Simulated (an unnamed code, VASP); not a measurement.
**AlP in two plane-wave programs**

Aim: how closely do two programs agree when they are given the same cell, functional and k mesh? The cell is taken from a series of runs on this material, whose earlier steps may have relaxed, scaled, displaced or heated it; both programs get it as it stands.

Program: the unnamed code. Level of theory: plane waves, with VASP 6.6.1 beside it; PBE. Results are calculated unless marked as measured.

### 1. Set-up

The structure is orthorhombic, space group Imm2 (No. 44). The conventional cell has a = 3.855 Å, b = 3.895 Å, c = 5.533 Å, α = 90.00°, β = 90.00°, γ = 90.00°. Al has 4 P at 2.38 Å nearest. Nearest to P lie 4 Al at 2.38 Å. Farther neighbours are not listed.

### 2. VASP: zone-centre phonons, PBE

Second derivatives magnify differences that forces hide, and they need a tight electronic threshold.

Lines of VASP's logs that name or quote its potential files are left out.

Input file INCAR:

```
SYSTEM = AlP
PREC = Accurate
ENCUT = 500
EDIFF = 1E-08
NELM = 120
ISMEAR = 0
SIGMA = 0.01
LREAL = .FALSE.
ALGO = Normal
GGA = PE
NBANDS = 10
LORBIT = 11
LWAVE = .FALSE.
LCHARG = .FALSE.
ISIF = 2
IBRION = 8
LASPH = .TRUE.
GGA_COMPAT = .FALSE.
EFERMI = MIDGAP
KPAR = 2
```

Input file POSCAR:

```
AlP
1.0
   -0.0141535121      2.7401962641      2.7666016684
    2.7401962641     -0.0141535121      2.7666016684
    2.7260427520      2.7260427520      0.0000000000
Al P
1 1
Direct
    0.0007452612      0.0007452612      0.9992547388
    0.7492547388      0.7492547388      0.7507452612
```

Input file KPOINTS:

```
Automatic mesh
0
Gamma
12 12 12
0 0 0
```

The projector-augmented-wave data sets are Al and P (PBE family, release 64).

The run is started by

```bash
$ mpirun -np 2 vasp_std
```

Numbers of over 12 decimals in the logs are rounded to 6 here.

The log of the run:

```text
[banner, memory and clock lines left out]
running    2 mpi-ranks, on    1 nodes
 distrk:  each k-point on    1 cores,    2 groups
 distr:  one band on    1 cores,    1 groups

 POSCAR found type information on POSCAR AlP
 POSCAR found :  2 types and       2 ions
 LDA part: xc-table for (Slater+PW92), standard interpolation
 POSCAR, INCAR and KPOINTS ok, starting setup
 FFT: planning ... GRIDC
 FFT: planning ... GRID_SOFT
 FFT: planning ... GRID
 WAVECAR not read
 entering main loop
       N       E                     dE             d eps       ncg     rms          rms(c)
DAV:   1     0.110793291692E+02    0.11079E+02   -0.30118E+03  5664   0.584E+02
DAV:   2    -0.990866227215E+01   -0.20988E+02   -0.20061E+02  7366   0.904E+01
DAV:   3    -0.107127047313E+02   -0.80404E+00   -0.80263E+00  7100   0.178E+01
DAV:   4    -0.107192054905E+02   -0.65008E-02   -0.65001E-02  6874   0.189E+00
DAV:   5    -0.107193044581E+02   -0.98968E-04   -0.98967E-04  6858   0.216E-01    0.443E+00
DAV:   6    -0.104161712521E+02    0.30313E+00   -0.65410E-01  6144   0.320E+00    0.281E+00
DAV:   7    -0.103755922793E+02    0.40579E-01   -0.21792E-01  6714   0.203E+00    0.142E+00
DAV:   8    -0.103760115370E+02   -0.41926E-03   -0.15406E-02  6176   0.650E-01    0.234E-01
DAV:   9    -0.103759432023E+02    0.68335E-04   -0.71462E-04  6250   0.158E-01    0.984E-02
DAV:  10    -0.103761138466E+02   -0.17064E-03   -0.27242E-04  6192   0.941E-02    0.150E-02
DAV:  11    -0.103761154262E+02   -0.15796E-05   -0.29518E-05  7454   0.247E-02    0.913E-03
DAV:  12    -0.103761161457E+02   -0.71943E-06   -0.13836E-06  6248   0.777E-03    0.455E-03
DAV:  13    -0.103761165152E+02   -0.36953E-06   -0.54441E-07  6242   0.384E-03    0.175E-03
DAV:  14    -0.103761164882E+02    0.27061E-07   -0.20019E-08  6728   0.837E-04    0.985E-04
DAV:  15    -0.103761164749E+02    0.13246E-07   -0.25632E-09  3216   0.277E-04    0.315E-04
DAV:  16    -0.103761164753E+02   -0.34601E-09   -0.25023E-10  2930   0.113E-04
   1 F= -.10376116E+02 E0= -.10376116E+02  d E =0.000000E+00
 Linear response reoptimize wavefunctions to high precision
DAV:   1    -0.103761164723E+02    0.29842E-08   -0.15152E-10  3558   0.676E-05
DAV:   2    -0.103761164723E+02   -0.19327E-10   -0.15627E-11  2878   0.294E-05
 Linear response DOF=           4
 Linear response progress:
  Degree of freedom:   1/  4
       N       E                     dE             d eps       ncg     rms          rms(c)
RMM:   1    -0.716447514360E-02   -0.71645E-02   -0.12174E-03 43489   0.574E-01
RMM:   2    -0.589852463464E-02    0.12660E-02   -0.51422E-04 26874   0.142E-01    0.636E-02
RMM:   3    -0.582423646242E-02    0.74288E-04   -0.32706E-05 28443   0.343E-02    0.387E-02
RMM:   4    -0.578959757999E-02    0.34639E-04   -0.27725E-05 26906   0.334E-02    0.572E-03
RMM:   5    -0.577214635918E-02    0.17451E-04   -0.16138E-06 28860   0.830E-03    0.107E-03
RMM:   6    -0.576747628435E-02    0.46701E-05   -0.76860E-08 29359   0.179E-03    0.577E-04
RMM:   7    -0.576530009146E-02    0.21762E-05   -0.37365E-08 28883   0.773E-04    0.131E-04
RMM:   8    -0.576506173991E-02    0.23835E-06   -0.54435E-09 29628   0.224E-04    0.399E-05
RMM:   9    -0.576510099577E-02   -0.39256E-07   -0.60900E-09 29910   0.686E-05    0.101E-05
RMM:  10    -0.576508165086E-02    0.19345E-07   -0.87942E-10 30440   0.180E-05    0.434E-06
RMM:  11    -0.576508004137E-02    0.16095E-08   -0.33364E-09 30748   0.537E-06    0.755E-07
 first order change of Fermi-energy   0.60891E-05
 force on displaced ion       1 direction 1 :  -9.715  -0.061   0.000
 Linear response progress:
  Degree of freedom:   2/  4
       N       E                     dE             d eps       ncg     rms          rms(c)
RMM:   1    -0.712629715928E-02   -0.71263E-02   -0.32073E-04 13610   0.576E-01
RMM:   2    -0.594166605349E-02    0.11846E-02   -0.49555E-04  8710   0.140E-01    0.644E-02
RMM:   3    -0.587009045475E-02    0.71576E-04   -0.30876E-05  9155   0.347E-02    0.391E-02
RMM:   4    -0.584063448944E-02    0.29456E-04   -0.28125E-05  8650   0.332E-02    0.618E-03
RMM:   5    -0.582370253585E-02    0.16932E-04   -0.17690E-06  9239   0.860E-03    0.108E-03
RMM:   6    -0.581912235143E-02    0.45802E-05   -0.11318E-07  9419   0.181E-03    0.584E-04
RMM:   7    -0.581688470374E-02    0.22376E-05   -0.69357E-08  9269   0.779E-04    0.131E-04
RMM:   8    -0.581666507062E-02    0.21963E-06    0.28112E-10  9516   0.214E-04    0.433E-05
RMM:   9    -0.581668787770E-02   -0.22807E-07   -0.29535E-09  9471   0.738E-05    0.101E-05
RMM:  10    -0.581666690188E-02    0.20976E-07    0.99595E-11  9840   0.174E-05    0.474E-06
RMM:  11    -0.581666481465E-02    0.20872E-08   -0.85059E-10  9672   0.523E-06    0.110E-06
 first order change of Fermi-energy   0.13663E+01
 force on displaced ion       1 direction 3 :   0.000   0.000  -9.774
 Linear response progress:
  Degree of freedom:   3/  4
       N       E                     dE             d eps       ncg     rms          rms(c)
RMM:   1    -0.498068056799E-01   -0.49807E-01    0.43699E-02 41433   0.146E+00
RMM:   2    -0.486949040581E-01    0.11119E-02   -0.10471E-03 26825   0.214E-01    0.111E-01
RMM:   3    -0.490103035695E-01   -0.31540E-03   -0.13122E-04 27949   0.574E-02    0.601E-02
RMM:   4    -0.495346587894E-01   -0.52436E-03   -0.92172E-05 27926   0.452E-02    0.144E-02
RMM:   5    -0.495506926156E-01   -0.16034E-04   -0.51478E-06 28997   0.142E-02    0.627E-03
RMM:   6    -0.495501501300E-01    0.54249E-06   -0.14284E-08 29969   0.181E-03    0.531E-03
RMM:   7    -0.495509206910E-01   -0.77056E-06   -0.80532E-08 28557   0.157E-03    0.361E-04
RMM:   8    -0.495502388620E-01    0.68183E-06    0.34617E-08 30256   0.197E-04    0.182E-04
RMM:   9    -0.495499928337E-01    0.24603E-06    0.48467E-08 29165   0.115E-04    0.581E-05
RMM:  10    -0.495501192221E-01   -0.12639E-06    0.41988E-08 31329   0.186E-05    0.113E-05
RMM:  11    -0.495501386793E-01   -0.19457E-07    0.36896E-08 30046   0.888E-06    0.176E-06
RMM:  12    -0.495501383866E-01    0.29269E-09    0.46041E-08 29091   0.341E-06    0.152E-06
 first order change of Fermi-energy   0.90257E-04
 force on displaced ion       2 direction 1 :  -9.718  -0.060   0.000
 Linear response progress:
  Degree of freedom:   4/  4
       N       E                     dE             d eps       ncg     rms          rms(c)
RMM:   1    -0.498128797385E-01   -0.49813E-01    0.45078E-02 13051   0.147E+00
RMM:   2    -0.487844012567E-01    0.10285E-02   -0.10752E-03  8677   0.216E-01    0.113E-01
RMM:   3    -0.491023983300E-01   -0.31800E-03   -0.13750E-04  8937   0.586E-02    0.606E-02
RMM:   4    -0.496323957474E-01   -0.53000E-03   -0.95493E-05  8944   0.460E-02    0.145E-02
RMM:   5    -0.496494660729E-01   -0.17070E-04   -0.55304E-06  9287   0.145E-02    0.634E-03
RMM:   6    -0.496489901718E-01    0.47590E-06   -0.79006E-08  9562   0.184E-03    0.536E-03
RMM:   7    -0.496498317733E-01   -0.84160E-06   -0.97372E-08  9171   0.156E-03    0.306E-04
RMM:   8    -0.496492448897E-01    0.58688E-06   -0.42859E-09  9658   0.198E-04    0.153E-04
RMM:   9    -0.496490157279E-01    0.22916E-06   -0.44618E-10  9329   0.116E-04    0.622E-05
RMM:  10    -0.496491396557E-01   -0.12393E-06   -0.14030E-09  9987   0.178E-05    0.109E-05
RMM:  11    -0.496491477028E-01   -0.80471E-08    0.85194E-09  9574   0.891E-06    0.311E-06
 first order change of Fermi-energy  -0.13656E+01
 force on displaced ion       2 direction 3 :   0.000   0.000  -9.774
 Linear response finished
```

Hardware: 2 MPI ranks of Intel Xeon Platinum 8259CL at 2.50GHz (Skylake/Cascade Lake), shared host.

OUTCAR, selected parts (step 2):

```text
ion  position               nearest neighbor table
   1  0.001  0.001  0.999-   2 2.38   2 2.38   2 2.38   2 2.38
   2  0.749  0.749  0.751-   1 2.38   1 2.38   1 2.38   1 2.38

  LATTYP: Found a body centered orthorhombic cell.
 ALAT       =     3.8552066315
 B/A-ratio  =     1.0103839253
 C/A-ratio  =     1.4352546739

 Subroutine GETGRP returns: Found  4 space group operations
 (whereof  4 operations were pure point group operations)

The static configuration has the point symmetry C_2v.

 Found    280 irreducible k-points:

   k-points           NKPTS =    280   k-points in BZ     NKDIM =    280   number of bands    NBANDS=     10

   dimension x,y,z NGX =    28 NGY =   28 NGZ =   28
   dimension x,y,z NGXF=    56 NGYF=   56 NGZF=   56

   ENCUT  =  500.0 eV  36.75 Ry    6.06 a.u.   7.10  7.10  7.03*2*pi/ulx,y,z

   NELECT =       8.0000    total number of electrons

 k-points in reciprocal lattice and weights: Automatic mesh
   0.00000000  0.00000000  0.00000000       0.001
   0.08333333  0.00000000  0.00000000       0.002
   0.16666667  0.00000000  0.00000000       0.002
   0.25000000  0.00000000  0.00000000       0.002
   0.33333333  0.00000000  0.00000000       0.002
   0.41666667  0.00000000  0.00000000       0.002
   0.50000000  0.00000000  0.00000000       0.001
   0.08333333  0.08333333  0.00000000       0.001
   0.16666667  0.08333333  0.00000000       0.002
[...]
0.25000000  0.25000000  0.50000000       0.001
  -0.25000000  0.25000000  0.50000000       0.001

 average (electrostatic) potential at core
       1 -75.2784       2 -82.7719

  Total        0.1445005      0.1445005     -0.0200236      0.1648074      0.0000000      0.0000000
  in kB        5.5725187      5.5725187     -0.7721903      6.3556335      0.0000000      0.0000000
  external PRESSURE =       3.4576157 kB  Pullay stress =       0.0000000 kB

  energy-cutoff  :      500.00
  volume of cell :       41.55
      direct lattice vectors                 reciprocal lattice vectors
    -0.014153512  2.740196264  2.766601668    -0.181531047  0.181531047  0.180727137
     2.740196264 -0.014153512  2.766601668     0.181531047 -0.181531047  0.180727137
     2.726042752  2.726042752  0.000000000     0.183416052  0.183416052 -0.180727137

 POSITION                                       TOTAL-FORCE (eV/Angst)
 -----------------------------------------------------------------------------------
      2.72604      2.72604      0.00412        -0.000000     -0.000000     -0.000230
      4.08906      4.08906      4.14578         0.000000      0.000000      0.000230
 -----------------------------------------------------------------------------------
    total drift:                                0.000000      0.000000      0.000031

 Eigenvectors and eigenvalues of the dynamical matrix
 ----------------------------------------------------

   1 f  =   12.872667 THz    80.881349 2PiTHz  429.385936 cm-1    53.237047 meV
             X         Y         Z           dx          dy          dz
      2.726043  2.726043  0.004124    -0.516912   -0.516912   -0.000000
      4.089064  4.089064  4.145779     0.482495    0.482495   -0.000000

   2 f  =   12.870962 THz    80.870642 2PiTHz  429.329095 cm-1    53.230000 meV
             X         Y         Z           dx          dy          dz
      2.726043  2.726043  0.004124    -0.000000   -0.000000    0.731060
      4.089064  4.089064  4.145779     0.000000   -0.000000   -0.682313

   3 f  =   12.792529 THz    80.377830 2PiTHz  426.712834 cm-1    52.905625 meV
             X         Y         Z           dx          dy          dz
      2.726043  2.726043  0.004124    -0.516876    0.516876    0.000000
      4.089064  4.089064  4.145779     0.482534   -0.482534    0.000000

   4 f/i=    0.000006 THz     0.000039 2PiTHz    0.000209 cm-1     0.000026 meV
             X         Y         Z           dx          dy          dz
      2.726043  2.726043  0.004124    -0.000000   -0.000000    0.682313
      4.089064  4.089064  4.145779    -0.000000   -0.000000    0.731060

   5 f/i=    0.000675 THz     0.004242 2PiTHz    0.022521 cm-1     0.002792 meV
             X         Y         Z           dx          dy          dz
      2.726043  2.726043  0.004124    -0.482495   -0.482495   -0.000000
      4.089064  4.089064  4.145779    -0.516912   -0.516912   -0.000000

   6 f/i=    0.001642 THz     0.010316 2PiTHz    0.054764 cm-1     0.006790 meV
             X         Y         Z           dx          dy          dz
      2.726043  2.726043  0.004124     0.482534   -0.482534   -0.000000
      4.089064  4.089064  4.145779     0.516876   -0.516876   -0.000000

 ELASTIC MODULI CONTR FROM IONIC RELAXATION (kBar)
 Direction    XX          YY          ZZ          XY          YZ          ZX
 --------------------------------------------------------------------------------
 XX          -0.1397     -0.1397     -0.2678     -5.6589      0.0000      0.0000
 YY          -0.1397     -0.1397     -0.2678     -5.6589      0.0000      0.0000
 ZZ          -0.2678     -0.2678     -0.5131    -10.8439      0.0000      0.0000
 XY          -5.6589     -5.6589    -10.8439   -229.1636      0.0000      0.0000
 YZ           0.0000      0.0000      0.0000      0.0000   -234.4961    -12.4036
 ZX           0.0000      0.0000      0.0000      0.0000    -12.4036   -227.4525
 --------------------------------------------------------------------------------
```

[end of part 1 of 2]

[Lines on the potential files, build, host, timing and source positions are cut from VASP's logs without a mark.]

[Logs are printed without paths, hosts, clocks, repeated set-up lines and the standing remarks that a program may print on its own settings, such as how far it seeks lower states.]

[Hosts, paths, dates, database ids (printed as entryN), source tags and the programs' standing remarks are cut or masked in the printed files.]

[VASP runs that did not converge can be left out without a line of their own.]
